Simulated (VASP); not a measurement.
# Na3Hg (R-3m) in VASP: a series of runs, part 2 of 2

VASP 6.6.1. Earlier steps stand in the parts before.

### 4 Single point, BLYP

The input, INCAR:

```
  AGGAC = 1.0
  AGGAX = 1.0
  ALDAC = 0.0
  ALDAX = 1.0
  ALGO = Normal
  EDIFF = 1E-6
  ENCUT = 500
  GGA = B5
  GGA_COMPAT = False
  ISIF = 2
  ISMEAR = 1
  LASPH = True
  LCHARG = False
  LREAL = False
  LWAVE = False
  NBANDS = 24
  NELM = 120
  PREC = Accurate
  SIGMA = 0.05
```

The input, KPOINTS:

```
k-points
0
Gamma
  5 5 5
```

The input, POSCAR:

```
Na3Hg
1.0
    2.6879190000      1.5518710000      4.4008640000
   -2.6879190000      1.5518710000      4.4008640000
    0.0000000000     -3.1037410000      4.4008640000
Na Hg
3 1
Direct
    0.5000000000      0.5000000000      0.5000000000
    0.2503660000      0.2503660000      0.2503660000
    0.7496340000      0.7496340000      0.7496340000
    0.0000000000      0.0000000000      0.0000000000
```

Potentials or basis: VASP PAW PBE potentials, release 64 (Na_pv, Hg).

Launch:

```bash
$ cat potpaw_PBE.64/Na_pv/POTCAR potpaw_PBE.64/Hg/POTCAR > POTCAR
$ mpirun -np 1 vasp_std > vasp.out
```

OUTCAR:

```text
EDIFF = 1E-6
   ENCUT = 500
   GGA = B5
   ISIF = 2
   ISMEAR = 1
   LASPH = True
   LREAL = False
   NELM = 120
   PREC = Accurate

 ion  position               nearest neighbor table
   1  0.500  0.500  0.500-
   2  0.250  0.250  0.250-   4 3.29   4 3.29   4 3.29   4 3.31
   3  0.750  0.750  0.750-   4 3.29   4 3.29   4 3.29   4 3.31
   4  0.000  0.000  0.000-   3 3.29   2 3.29   3 3.29   3 3.29   2 3.29   2 3.29   3 3.31   2 3.31

  LATTYP: Found a trigonal (rhomboedric) cell.
 ALAT       =     5.3852405794
 COS(alpha) =     0.5017444663

  Lattice vectors:

 A1 = (   2.6879190000,   1.5518710000,   4.4008640000)
 A2 = (  -2.6879190000,   1.5518710000,   4.4008640000)
 A3 = (   0.0000000000,  -3.1037410000,   4.4008640000)

Analysis of symmetry for initial positions (statically):
=====================================================================
 Subroutine PRICEL returns:
 Original cell was already a primitive cell.

 Routine SETGRP: Setting up the symmetry group for a
 trigonal (rhombohedral) supercell.

 Subroutine GETGRP returns: Found 12 space group operations
 (whereof 12 operations were pure point group operations)
 out of a pool of 12 trial point group operations.

The static configuration has the point symmetry D_3d.

Analysis of symmetry for dynamics (positions and initial velocities):
=====================================================================
 Subroutine PRICEL returns:
 Original cell was already a primitive cell.

 Routine SETGRP: Setting up the symmetry group for a
 trigonal (rhombohedral) supercell.

 Subroutine GETGRP returns: Found 12 space group operations
 (whereof 12 operations were pure point group operations)
 out of a pool of 12 trial point group operations.

The dynamic configuration has the point symmetry D_3d.

 Subroutine INISYM returns: Found 12 space group operations
 (whereof 12 operations are pure point group operations),
 and found     1 'primitive' translations

----------------------------------------------------------------------------------------

                                     Primitive cell

  volume of cell :     110.1440

  direct lattice vectors                    reciprocal lattice vectors
     2.687919000  1.551871000  4.400864000     0.186017510  0.107397266  0.075742695
    -2.687919000  1.551871000  4.400864000    -0.186017510  0.107397266  0.075742695
     0.000000000 -3.103741000  4.400864000     0.000000000 -0.214794532  0.075742719

  length of vectors
     5.385240579  5.385240579  5.385240212     0.227757860  0.227757860  0.227757877

  position of ions in fractional coordinates (direct lattice)
     0.500000000  0.500000000  0.500000000
     0.250366000  0.250366000  0.250366000
     0.749634000  0.749634000  0.749634000
     0.000000000  0.000000000  0.000000000

  ion indices of the primitive-cell ions
   primitive index   ion index
                 1           1
                 2           2
                 3           3
                 4           4

----------------------------------------------------------------------------------------

 KPOINTS: k-points

Automatic generation of k-mesh.
 Grid dimensions read from file:
 generate k-points for:    5    5    5

 Generating k-lattice:

  Cartesian coordinates                     Fractional coordinates (reciprocal lattice)
     0.037203502  0.021479453  0.015148539     0.200000000  0.000000000  0.000000000
    -0.037203502  0.021479453  0.015148539     0.000000000  0.200000000  0.000000000
     0.000000000 -0.042958906  0.015148544     0.000000000  0.000000000  0.200000000

  Length of vectors
     0.045551572  0.045551572  0.045551575

  Shift w.r.t. Gamma in fractional coordinates (k-lattice)
     0.000000000  0.000000000  0.000000000

 Subroutine IBZKPT returns following result:
 ===========================================

 Found     19 irreducible k-points:

 Following reciprocal coordinates:
            Coordinates               Weight
  0.000000  0.000000  0.000000      1.000000
  0.200000  0.000000  0.000000      6.000000
  0.400000  0.000000  0.000000      6.000000
  0.200000  0.200000 -0.000000      6.000000
  0.400000  0.200000 -0.000000     12.000000
 -0.400000  0.200000  0.000000     12.000000
[... 11 lines left out ...]
  0.400000  0.400000  0.400000      2.000000
 -0.400000  0.400000  0.400000      6.000000
   k-points           NKPTS =     19   k-points in BZ     NKDIM =     19   number of bands    NBANDS=     24
   number of dos      NEDOS =    301   number of ions     NIONS =      4
   total plane-waves  NPLWV =  64000
   dimension x,y,z NGX =    40 NGY =   40 NGZ =   40
   dimension x,y,z NGXF=    80 NGYF=   80 NGZF=   80
   ions per type =               3   1
   NGX,Y,Z   is equivalent  to a cutoff of  12.35, 12.35, 12.35 a.u.
   NGXF,Y,Z  is equivalent  to a cutoff of  24.70, 24.70, 24.70 a.u.
 SYSTEM =  unknown system
   PREC   = accura    normal or accurate (medium, high low for compatibility)
   ISTART =      0    job   : 0-new  1-cont  2-samecut
   ICHARG =      2    charge: 1-file 2-atom 10-const
   ISPIN  =      1    spin polarized calculation?
   LNONCOLLINEAR =      F non collinear calculations
   LSORBIT =      F    spin-orbit coupling
   LASPH  =      T    aspherical Exc in radial PAW
   ENCUT  =  500.0 eV  36.75 Ry    6.06 a.u.   9.82  9.82  9.82*2*pi/ulx,y,z
   NELM   =    120;   NELMIN=  2; NELMDL= -5     # of ELM steps
   EDIFF  = 0.1E-05   stopping-criterion for ELM
   LREAL  =      F    real-space projection
   EDIFFG = 0.1E-04   stopping-criterion for IOM
   NSW    =      0    number of steps for IOM
   IBRION =     -1    ionic relax: 0-MD 1-quasi-New 2-CG
   NFREE  =      0    steps in history (QN), initial steepest desc. (CG)
   ISIF   =      2    stress and relaxation
   ISYM   =      2    0-nonsym 1-usesym 2-fastsym
   POTIM  = 0.5000    time-step for ionic-motion
   TEBEG  =    0.0;   TEEND  =   0.0 temperature during run
   PSTRESS=    0.0 pullay stress
   NELECT =      33.0000    total number of electrons
   NUPDOWN=      -1.0000    fix difference up-down
   EMIN   =  10.00;   EMAX   =-10.00  energy-range for DOS
   EFERMI =   0.00;   METHOD = LEGACY
   ISMEAR =     1;   SIGMA  =   0.05  broadening in eV -4-tet -1-fermi 0-gaus
   EFERMI_NEDOS =   21; number of points for ismear=-14 and -15
   IALGO  =     38    algorithm
   IMIX   =      4    mixing-type and parameters
     AMIX     =   0.40;   BMIX     =  1.00
     AMIX_MAG =   1.60;   BMIX_MAG =  1.00
  volume/ion in A,a.u.               =      27.54       185.82
  Fermi-wavevector in a.u.,A,eV,Ry     =   1.095450  2.070100 16.327133  1.200010
  Thomas-Fermi vector in A             =   2.231774
   LORBIT       =      0    0 simple, 1 ext, 2 COOP (PROOUT), +10 PAW based schemes
   GGA     = B5    functional components
   LHFCALC =     F    Hartree Fock is set to
   AEXX    =    0.0000 exact exchange contribution
   IVDW    =     0    specifies the selected vdW correction
   LEPSILON=     F    determine dielectric tensor
   LRPA    =     F    only Hartree local field effects (RPA)
 non-spin polarized calculation
 Methfessel and Paxton  Order N= 1 SIGMA  =   0.05
  energy-cutoff  :      500.00
  volume of cell :      110.14
 maximum number of plane-waves:      2815
   NGX = 19   NGY = 19   NGZ = 19

 number of electron      32.9999983 magnetization

 Free energy of the ion-electron system (eV)
  ---------------------------------------------------
  ext. energy  EPLUGINS =         0.00000000
  ---------------------------------------------------
  free energy    TOTEN  =        -3.35528498 eV

  energy without entropy =       -3.35457540  energy(sigma->0) =       -3.35504845

 E-fermi :   1.8574     XC(G=0):  -7.5437

 val. band max:        1.8408363681   @ k =   0.2000   0.2000  -0.0000
 cond. band min:       1.8776566828   @ k =  -0.2000   0.4000   0.2000
 fundamental gap:      0.0368203147
 Fermi energy:         1.8573547539

 k-point     1 :       0.0000    0.0000    0.0000
  band No.  band energies     occupation
      1     -23.6047      2.00000
      2     -23.6047      2.00000
      3     -23.6047      2.00000
      4     -23.2001      2.00000
      5     -23.1999      2.00000
      6     -23.1999      2.00000
[... 502 lines left out ...]
     23       8.0314      0.00000
     24       8.1397      0.00000

------------------------ aborting loop because EDIFF is reached ----------------------------------------

  FORCE on cell =-STRESS in cart. coord.  units (eV):
  Direction    XX          YY          ZZ          XY          YZ          ZX
  --------------------------------------------------------------------------------------
  -------------------------------------------------------------------------------------
  Total        0.8005338      0.8005337      0.7699928     -0.0000000      0.0000001      0.0000000
  in kB       11.6447288     11.6447274     11.2004722     -0.0000000      0.0000008      0.0000000
  external PRESSURE =      11.4966428 kB  Pullay stress =       0.0000000 kB

 VOLUME and BASIS-vectors are now :
 -----------------------------------------------------------------------------
  energy-cutoff  :      500.00
  volume of cell :      110.14
      direct lattice vectors                 reciprocal lattice vectors
     2.687919000  1.551871000  4.400864000     0.186017510  0.107397266  0.075742695
    -2.687919000  1.551871000  4.400864000    -0.186017510  0.107397266  0.075742695
     0.000000000 -3.103741000  4.400864000     0.000000000 -0.214794532  0.075742719

 POSITION                                       TOTAL-FORCE (eV/Angst)
 -----------------------------------------------------------------------------------
      0.00000      0.00000      6.60130        -0.000000     -0.000000      0.000000
      0.00000      0.00000      3.30548         0.000000     -0.000000     -0.005891
      0.00000      0.00000      9.89711         0.000000      0.000000      0.005891
      0.00000      0.00000      0.00000         0.000000     -0.000000      0.000000
 -----------------------------------------------------------------------------------
    total drift:                                0.000000      0.000000     -0.000000

  FREE ENERGIE OF THE ION-ELECTRON SYSTEM (eV)
  ---------------------------------------------------
  free  energy   TOTEN  =        -3.3552849753 eV

  energy  without entropy=       -3.3545753970  energy(sigma->0) =       -3.35504845
```

OSZICAR:

```text
N       E                     dE             d eps       ncg     rms          rms(c)
DAV:   1     0.304453313781E+03    0.30445E+03   -0.16426E+04   912   0.142E+03
DAV:   2     0.119647677754E+02   -0.29249E+03   -0.28060E+03   920   0.406E+02
DAV:   3    -0.330543070949E+01   -0.15270E+02   -0.15168E+02  1104   0.107E+02
DAV:   4    -0.352064844407E+01   -0.21522E+00   -0.21509E+00  1000   0.137E+01
DAV:   5    -0.352498304489E+01   -0.43346E-02   -0.43345E-02  1152   0.191E+00    0.291E+00
DAV:   6    -0.336161464450E+01    0.16337E+00   -0.55186E-01  1016   0.453E+00    0.669E-01
DAV:   7    -0.335590142859E+01    0.57132E-02   -0.22281E-02  1024   0.106E+00    0.467E-01
DAV:   8    -0.335497487073E+01    0.92656E-03   -0.67176E-03  1040   0.579E-01    0.460E-02
DAV:   9    -0.335519657043E+01   -0.22170E-03   -0.39205E-04  1088   0.145E-01    0.268E-02
DAV:  10    -0.335528418900E+01   -0.87619E-04   -0.15772E-04   952   0.852E-02    0.584E-03
DAV:  11    -0.335528497526E+01   -0.78626E-06   -0.59456E-06  1160   0.252E-02
   1 F= -.33552850E+01 E0= -.33550484E+01  d E =-.709578E-03
```

stdout:

```text
POSCAR found type information on POSCAR NaHg
 POSCAR found :  2 types and       4 ions
 scaLAPACK will be used
 -----------------------------------------------------------------------------
|                                                                             |
|                                                                             |
|     You enforced a specific xc type in the INCAR file but a different       |
|     I HOPE YOU KNOW WHAT YOU ARE DOING!                                     |
|                                                                             |
 -----------------------------------------------------------------------------

 LDA part: xc-table for (Slater(with rela. corr.)+VWN5), standard interpolation
 POSCAR, INCAR and KPOINTS ok, starting setup
 FFT: planning ... GRIDC
 FFT: planning ... GRID_SOFT
 FFT: planning ... GRID
 WAVECAR not read
 entering main loop
```

Run time: 85 s. Hardware: 1 thread of Intel Xeon 8259CL, shared host; peak memory 0.25 GiB.

What came out:

* Free energy: -3.3553 eV
* Pressure: 1.1 GPa
* Largest force: 0.006 eV/Å
* Band gap on the k mesh: zero (an odd number of electrons rules out a gap without spin polarisation)

Forces on the atoms (eV/Å):
```
Na   0.000  0.000  0.000
Na   0.000  0.000 -0.006
Na   0.000  0.000  0.006
Hg   0.000  0.000  0.000
```

Caveat: the PAW data sets were made with another functional, which shifts forces and pressure a little; spin-orbit coupling is left out, which moves the levels of the heavy elements.

### 5 Overview

```csv
level,potentials or basis,gap on the mesh (eV),pressure (GPa),largest force (eV/Å)
LDA,"VASP PAW LDA potentials, release 64 (Na_pv, Hg)",none,-1.3,-
PBEsol,"VASP PAW PBE potentials, release 64 (Na_pv, Hg)",none,-0.1,0.01
BLYP,"VASP PAW PBE potentials, release 64 (Na_pv, Hg)",none,1.1,0.01
```

Alike in all rows: task single point; no spin polarisation; cell as given; k mesh 5 × 5 × 5; cutoff (eV) 500; smearing methfessel-paxton 0.05 eV.

Caveats: spin-orbit coupling is left out, which moves the levels of the heavy elements; the PAW data sets were made with another functional, which shifts forces and pressure a little (at least some runs).

Absolute energies hang on the potentials; compare differences alone.

The gap in the log of VASP goes by the Fermi energy; the results here count the filled bands.